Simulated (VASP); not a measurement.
# LiMg3 (I4/mmm) in VASP: single point with r2SCAN

Aim: the single point of LiMg3 with r2SCAN.

All numbers are computed with VASP 6.6.1; they aren't measurements. Logs are shortened: lines on timing, memory, paths and dates and some standing lists are left out, and cuts for length are marked.

### 1 The cell of the first run

Symmetry: I4/mmm, No. 139, tetragonal system. The conventional cell has a = 4.376 Å, b = 4.376 Å, c = 8.676 Å, α = 90.00°, β = 90.00°, γ = 90.00°. Li (site symmetry 4/mmm) has 12 Mg at 3.08 to 3.09 Å within 4.1 Å. Within 4.1 Å of Mg (site symmetry 4/mmm) lie 8 Mg at 3.08 Å and 4 Li at 3.09 Å. Within 4.1 Å of Mg (site symmetry -4m2) lie 4 Li at 3.08 Å and 8 Mg at 3.08 to 3.09 Å.

### 2 Single point, r2SCAN (strained)

POSCAR reads:

```
LiMg3
1.0
   -2.1880228270      2.1880228270      4.3378304359
    2.1880228270     -2.1880228270      4.3378304359
    2.1880228270      2.1880228270     -4.3378304359
Li Mg
1 3
Direct
    0.0000000000      0.0000000000      0.0000000000
    0.5000000000      0.5000000000      0.0000000000
    0.2500000000      0.7500000000      0.5000000000
    0.7500000000      0.2500000000      0.5000000000
```

INCAR.step1 reads:

```
PREC     = Accurate       # precision mode
ENCUT    = 520            # plane-wave cutoff, eV
ISMEAR   = 0              # smearing method
SIGMA    = 0.1            # smearing width, eV
LREAL    = F              # projectors in reciprocal space
LASPH    = T              # aspherical terms in the spheres
NELM     = 100            # most SCF steps
NBANDS   = 12             # bands
GGA      = PE             # functional
ALGO     = Normal         # electronic algorithm
EDIFF    = 1E-4           # SCF threshold, eV
LWAVE    = T              # write WAVECAR
LCHARG   = F              # write CHGCAR
```

INCAR.step2 reads:

```
PREC     = Accurate       # precision mode
ENCUT    = 520            # plane-wave cutoff, eV
EDIFF    = 1E-6           # SCF threshold, eV
ISMEAR   = 0              # smearing method
SIGMA    = 0.1            # smearing width, eV
LREAL    = F              # projectors in reciprocal space
LASPH    = T              # aspherical terms in the spheres
NELM     = 100            # most SCF steps
ALGO     = Normal         # electronic algorithm
ISIF     = 2              # what is computed and relaxed
LWAVE    = F              # write WAVECAR
LCHARG   = F              # write CHGCAR
METAGGA  = R2SCAN         # meta-GGA
LMIXTAU  = T            
NBANDS   = 12             # bands
ISTART   = 1
```

KPOINTS reads:

```
Automatic mesh
0
Gamma
  14 14 14
```

Potentials or basis: VASP PAW PBE potentials, release 64 (Li_sv, Mg).

Command:

```sh
$ cat potpaw_PBE.64/Li_sv/POTCAR potpaw_PBE.64/Mg/POTCAR > POTCAR
$ cp INCAR.step1 INCAR
$ mpirun -np 1 vasp_std > vasp.out
$ cp INCAR.step2 INCAR
$ mpirun -np 1 vasp_std > vasp.out
```

OUTCAR:

```text
PREC = Accurate
   ENCUT = 520
   EDIFF = 1E-6
   ISMEAR = 0
   LREAL = F
   LASPH = T
   NELM = 100
   ISIF = 2
   METAGGA = R2SCAN
   ISTART = 1

 ion  position               nearest neighbor table
   1  0.000  0.000  0.000-   4 3.08   3 3.08   3 3.08   4 3.08   3 3.08   4 3.08   4 3.08   3 3.08
                             2 3.09   2 3.09   2 3.09   2 3.09
   2  0.500  0.500  0.000-   3 3.08   4 3.08   3 3.08   4 3.08   3 3.08   4 3.08   3 3.08   4 3.08
                             1 3.09   1 3.09   1 3.09   1 3.09
   3  0.250  0.750  0.500-   1 3.08   2 3.08   1 3.08   2 3.08   1 3.08   2 3.08   1 3.08   2 3.08
                             4 3.09   4 3.09   4 3.09   4 3.09
   4  0.750  0.250  0.500-   2 3.08   1 3.08   1 3.08   2 3.08   1 3.08   2 3.08   2 3.08   1 3.08
                             3 3.09   3 3.09   3 3.09   3 3.09

  LATTYP: Found a body centered tetragonal cell.
 ALAT       =     4.3760456540
 C/A-ratio  =     1.9825343604

  Lattice vectors:

 A1 = (  -2.1880228270,   2.1880228270,   4.3378304359)
 A2 = (   2.1880228270,  -2.1880228270,   4.3378304359)
 A3 = (   2.1880228270,   2.1880228270,  -4.3378304359)

Analysis of symmetry for initial positions (statically):
=====================================================================
 Subroutine PRICEL returns:
 Original cell was already a primitive cell.

 Routine SETGRP: Setting up the symmetry group for a
 body centered tetragonal supercell.

 Subroutine GETGRP returns: Found 16 space group operations
 (whereof 16 operations were pure point group operations)
 out of a pool of 16 trial point group operations.

The static configuration has the point symmetry D_4h.

Analysis of symmetry for dynamics (positions and initial velocities):
=====================================================================
 Subroutine PRICEL returns:
 Original cell was already a primitive cell.

 Routine SETGRP: Setting up the symmetry group for a
 body centered tetragonal supercell.

 Subroutine GETGRP returns: Found 16 space group operations
 (whereof 16 operations were pure point group operations)
 out of a pool of 16 trial point group operations.

The dynamic configuration has the point symmetry D_4h.

 Subroutine INISYM returns: Found 16 space group operations
 (whereof 16 operations are pure point group operations),
 and found     1 'primitive' translations

----------------------------------------------------------------------------------------

                                     Primitive cell

  volume of cell :      83.0685

  direct lattice vectors                    reciprocal lattice vectors
    -2.188022827  2.188022827  4.337830436     0.000000000  0.228516812  0.115264994
     2.188022827 -2.188022827  4.337830436     0.228516812  0.000000000  0.115264994
     2.188022827  2.188022827 -4.337830436     0.228516812  0.228516812  0.000000000

  length of vectors
     5.328382557  5.328382557  5.328382557     0.255941306  0.255941306  0.323171574

  position of ions in fractional coordinates (direct lattice)
     0.000000000  0.000000000  0.000000000
     0.500000000  0.500000000  0.000000000
     0.250000000  0.750000000  0.500000000
     0.750000000  0.250000000  0.500000000

  ion indices of the primitive-cell ions
   primitive index   ion index
                 1           1
                 2           2
                 3           3
                 4           4

----------------------------------------------------------------------------------------

 KPOINTS: Automatic mesh

Automatic generation of k-mesh.
 Grid dimensions read from file:
 generate k-points for:   14   14   14

 Generating k-lattice:

  Cartesian coordinates                     Fractional coordinates (reciprocal lattice)
     0.000000000  0.016322629  0.008233214     0.071428571  0.000000000  0.000000000
     0.016322629  0.000000000  0.008233214     0.000000000  0.071428571  0.000000000
     0.016322629  0.016322629  0.000000000     0.000000000  0.000000000  0.071428571

  Length of vectors
     0.018281522  0.018281522  0.023083684

  Shift w.r.t. Gamma in fractional coordinates (k-lattice)
     0.000000000  0.000000000  0.000000000

 Subroutine IBZKPT returns following result:
 ===========================================

 Found    244 irreducible k-points:

 Following reciprocal coordinates:
            Coordinates               Weight
  0.000000  0.000000  0.000000      1.000000
  0.071429  0.000000 -0.000000      8.000000
  0.142857 -0.000000  0.000000      8.000000
  0.214286 -0.000000  0.000000      8.000000
  0.285714  0.000000 -0.000000      8.000000
  0.357143  0.000000 -0.000000      8.000000
[... 16 lines left out ...]
  0.214286  0.142857 -0.000000     16.000000
  0.285714  0.142857  0.000000     16.000000
 [... further k-points ...]
   k-points           NKPTS =    244   k-points in BZ     NKDIM =    244   number of bands    NBANDS=     12
   number of dos      NEDOS =    301   number of ions     NIONS =      4
   total plane-waves  NPLWV =  64000
   dimension x,y,z NGX =    40 NGY =   40 NGZ =   40
   dimension x,y,z NGXF=    80 NGYF=   80 NGZF=   80
   ions per type =               1   3
   NGX,Y,Z   is equivalent  to a cutoff of  12.48, 12.48, 12.48 a.u.
   NGXF,Y,Z  is equivalent  to a cutoff of  24.96, 24.96, 24.96 a.u.
 SYSTEM =  unknown system
   PREC   = accura    normal or accurate (medium, high low for compatibility)
   ISTART =      1    job   : 0-new  1-cont  2-samecut
   ICHARG =      0    charge: 1-file 2-atom 10-const
   ISPIN  =      1    spin polarized calculation?
   LNONCOLLINEAR =      F non collinear calculations
   LSORBIT =      F    spin-orbit coupling
   LASPH  =      T    aspherical Exc in radial PAW
   ENCUT  =  520.0 eV  38.22 Ry    6.18 a.u.   9.91  9.91  9.91*2*pi/ulx,y,z
   NELM   =    100;   NELMIN=  2; NELMDL=  0     # of ELM steps
   EDIFF  = 0.1E-05   stopping-criterion for ELM
   LREAL  =      F    real-space projection
   EDIFFG = 0.1E-04   stopping-criterion for IOM
   NSW    =      0    number of steps for IOM
   IBRION =     -1    ionic relax: 0-MD 1-quasi-New 2-CG
   NFREE  =      0    steps in history (QN), initial steepest desc. (CG)
   ISIF   =      2    stress and relaxation
   ISYM   =      2    0-nonsym 1-usesym 2-fastsym
   POTIM  = 0.5000    time-step for ionic-motion
   TEBEG  =    0.0;   TEEND  =   0.0 temperature during run
   PSTRESS=    0.0 pullay stress
   NELECT =       9.0000    total number of electrons
   NUPDOWN=      -1.0000    fix difference up-down
   EMIN   =  10.00;   EMAX   =-10.00  energy-range for DOS
   EFERMI =   0.00;   METHOD = LEGACY
   ISMEAR =     0;   SIGMA  =   0.10  broadening in eV -4-tet -1-fermi 0-gaus
   EFERMI_NEDOS =   21; number of points for ismear=-14 and -15
   IALGO  =     38    algorithm
   IMIX   =      4    mixing-type and parameters
     AMIX     =   0.40;   BMIX     =  1.00
     AMIX_MAG =   1.60;   BMIX_MAG =  1.00
  volume/ion in A,a.u.               =      20.77       140.14
  Fermi-wavevector in a.u.,A,eV,Ry     =   0.780447  1.474832  8.287281  0.609098
  Thomas-Fermi vector in A             =   1.883760
   LORBIT       =      0    0 simple, 1 ext, 2 COOP (PROOUT), +10 PAW based schemes
   METAGGA = R2SCAN    functional components
   LHFCALC =     F    Hartree Fock is set to
   AEXX    =    0.0000 exact exchange contribution
   IVDW    =     0    specifies the selected vdW correction
   LEPSILON=     F    determine dielectric tensor
   LRPA    =     F    only Hartree local field effects (RPA)
 non-spin polarized calculation
 Gauss-broadening in eV      SIGMA  =   0.10
  energy-cutoff  :      520.00
  volume of cell :       83.07
 maximum number of plane-waves:      2280
   NGX = 19   NGY = 19   NGZ = 19

 number of electron       9.0000001 magnetization

 Free energy of the ion-electron system (eV)
  ---------------------------------------------------
  ext. energy  EPLUGINS =         0.00000000
  ---------------------------------------------------
  free energy    TOTEN  =       -14.88247888 eV

  energy without entropy =      -14.87530084  energy(sigma->0) =      -14.87888986

 E-fermi :   2.4960     XC(G=0):  -8.9285

 val. band max:        2.4943697755   @ k =   0.5000   0.2857   0.0714
 cond. band min:       2.5117044913   @ k =  -0.1429   0.1429   0.0714
 fundamental gap:      0.0173347158
 Fermi energy:         2.4960028622

 k-point     1 :       0.0000    0.0000    0.0000
  band No.  band energies     occupation
      1     -45.4178      2.00000
      2      -4.4902      2.00000
      3       2.7280      0.00104
      4       4.4133      0.00000
      5       4.5057      0.00000
      6       4.5057      0.00000
      7       4.6411      0.00000
      8       4.6412      0.00000
      9       4.8573      0.00000
     10       5.3980      0.00000
     11       7.5142      0.00000
     12       9.0180      0.00000

 k-point     2 :       0.0714    0.0000   -0.0000
  band No.  band energies     occupation
      1     -45.4178      2.00000
      2      -4.4397      2.00000
      3       2.6029      0.13050
      4       3.6825      0.00000
      5       4.1965      0.00000
      6       4.3349      0.00000
      7       4.6457      0.00000
      8       4.9104      0.00000
      9       5.4329      0.00000
     10       5.8766      0.00000
     11       7.8129      0.00000
     12       9.1208      0.00000

 k-point     3 :       0.1429   -0.0000    0.0000
  band No.  band energies     occupation
      1     -45.4178      2.00000
      2      -4.2885      2.00000
      3       2.2897      1.99647
      4       2.6852      0.00746
      5       3.6351      0.00000
      6       4.2070      0.00000
      7       5.1334      0.00000
      8       5.3338      0.00000
      9       5.8954      0.00000
     10       6.5253      0.00000
     11       8.3011      0.00000
     12       8.5782      0.00000
[... 286 lines left out ...]
 k-point    23 :       0.2143    0.1429   -0.0000
  band No.  band energies     occupation
      1     -45.4178      2.00000
      2      -3.7165      2.00000
      3       1.1306      2.00000
      4       1.5570      2.00000
      5       2.3459      1.96628
      6       4.2440      0.00000
      7       5.2432      0.00000
      8       6.0520      0.00000
      9       7.3291      0.00000
     10       7.6182      0.00000
     11       8.1491      0.00000
     12      10.4219      0.00000

 k-point    24 :       0.2857    0.1429    0.0000
  band No.  band energies     occupation
      1     -45.4178      2.00000
      2      -3.3294      2.00000
      3       0.2909      2.00000
      4       1.2890      2.00000
      5       2.3833      1.88890
      6       3.9103      0.00000
      7       5.5068      0.00000
      8       5.9538      0.00000
      9       7.5124      0.00000
     10       8.2080      0.00000
     11       9.2173      0.00000
     12      10.0325      0.00000

 [... further k-points ...]

------------------------ aborting loop because EDIFF is reached ----------------------------------------

  FORCE on cell =-STRESS in cart. coord.  units (eV):
  Direction    XX          YY          ZZ          XY          YZ          ZX
  --------------------------------------------------------------------------------------
  -------------------------------------------------------------------------------------
  Total        0.6966487      0.6966487      0.6117676      0.0000000      0.0000000      0.0000000
  in kB       13.4365621     13.4365621     11.7994233      0.0000000      0.0000000      0.0000000
  external PRESSURE =      12.8908491 kB  Pullay stress =       0.0000000 kB

 VOLUME and BASIS-vectors are now :
 -----------------------------------------------------------------------------
  energy-cutoff  :      520.00
  volume of cell :       83.07
      direct lattice vectors                 reciprocal lattice vectors
    -2.188022827  2.188022827  4.337830436     0.000000000  0.228516812  0.115264994
     2.188022827 -2.188022827  4.337830436     0.228516812  0.000000000  0.115264994
     2.188022827  2.188022827 -4.337830436     0.228516812  0.228516812  0.000000000

 POSITION                                       TOTAL-FORCE (eV/Angst)
 -----------------------------------------------------------------------------------
      0.00000      0.00000      0.00000         0.000000      0.000000     -0.000000
      0.00000      0.00000      4.33783         0.000000      0.000000     -0.000000
      2.18802      0.00000      2.16892        -0.000000      0.000000      0.000000
      0.00000      2.18802      2.16892         0.000000     -0.000000      0.000000
 -----------------------------------------------------------------------------------
    total drift:                               -0.000000     -0.000000     -0.000000

  FREE ENERGIE OF THE ION-ELECTRON SYSTEM (eV)
  ---------------------------------------------------
  free  energy   TOTEN  =       -14.8824788784 eV

  energy  without entropy=      -14.8753008393  energy(sigma->0) =      -14.87888986
```

Wall time 11 min (1 thread of AMD EPYC 9R45 (Zen 5), shared host); peak memory 0.4 GiB.

Results:

- Free energy: -14.8825 eV
- Band gap on the k mesh: zero (an odd number of electrons rules out a gap without spin polarisation)

Caveat: the cell differs from its parent crystal (strained); the cutoff is under 1.25 times the usual one of these potentials, so pressure, stress and relaxed cells hold a basis-set (Pulay) error; the PAW data sets were made with another functional, which shifts forces and pressure a little.
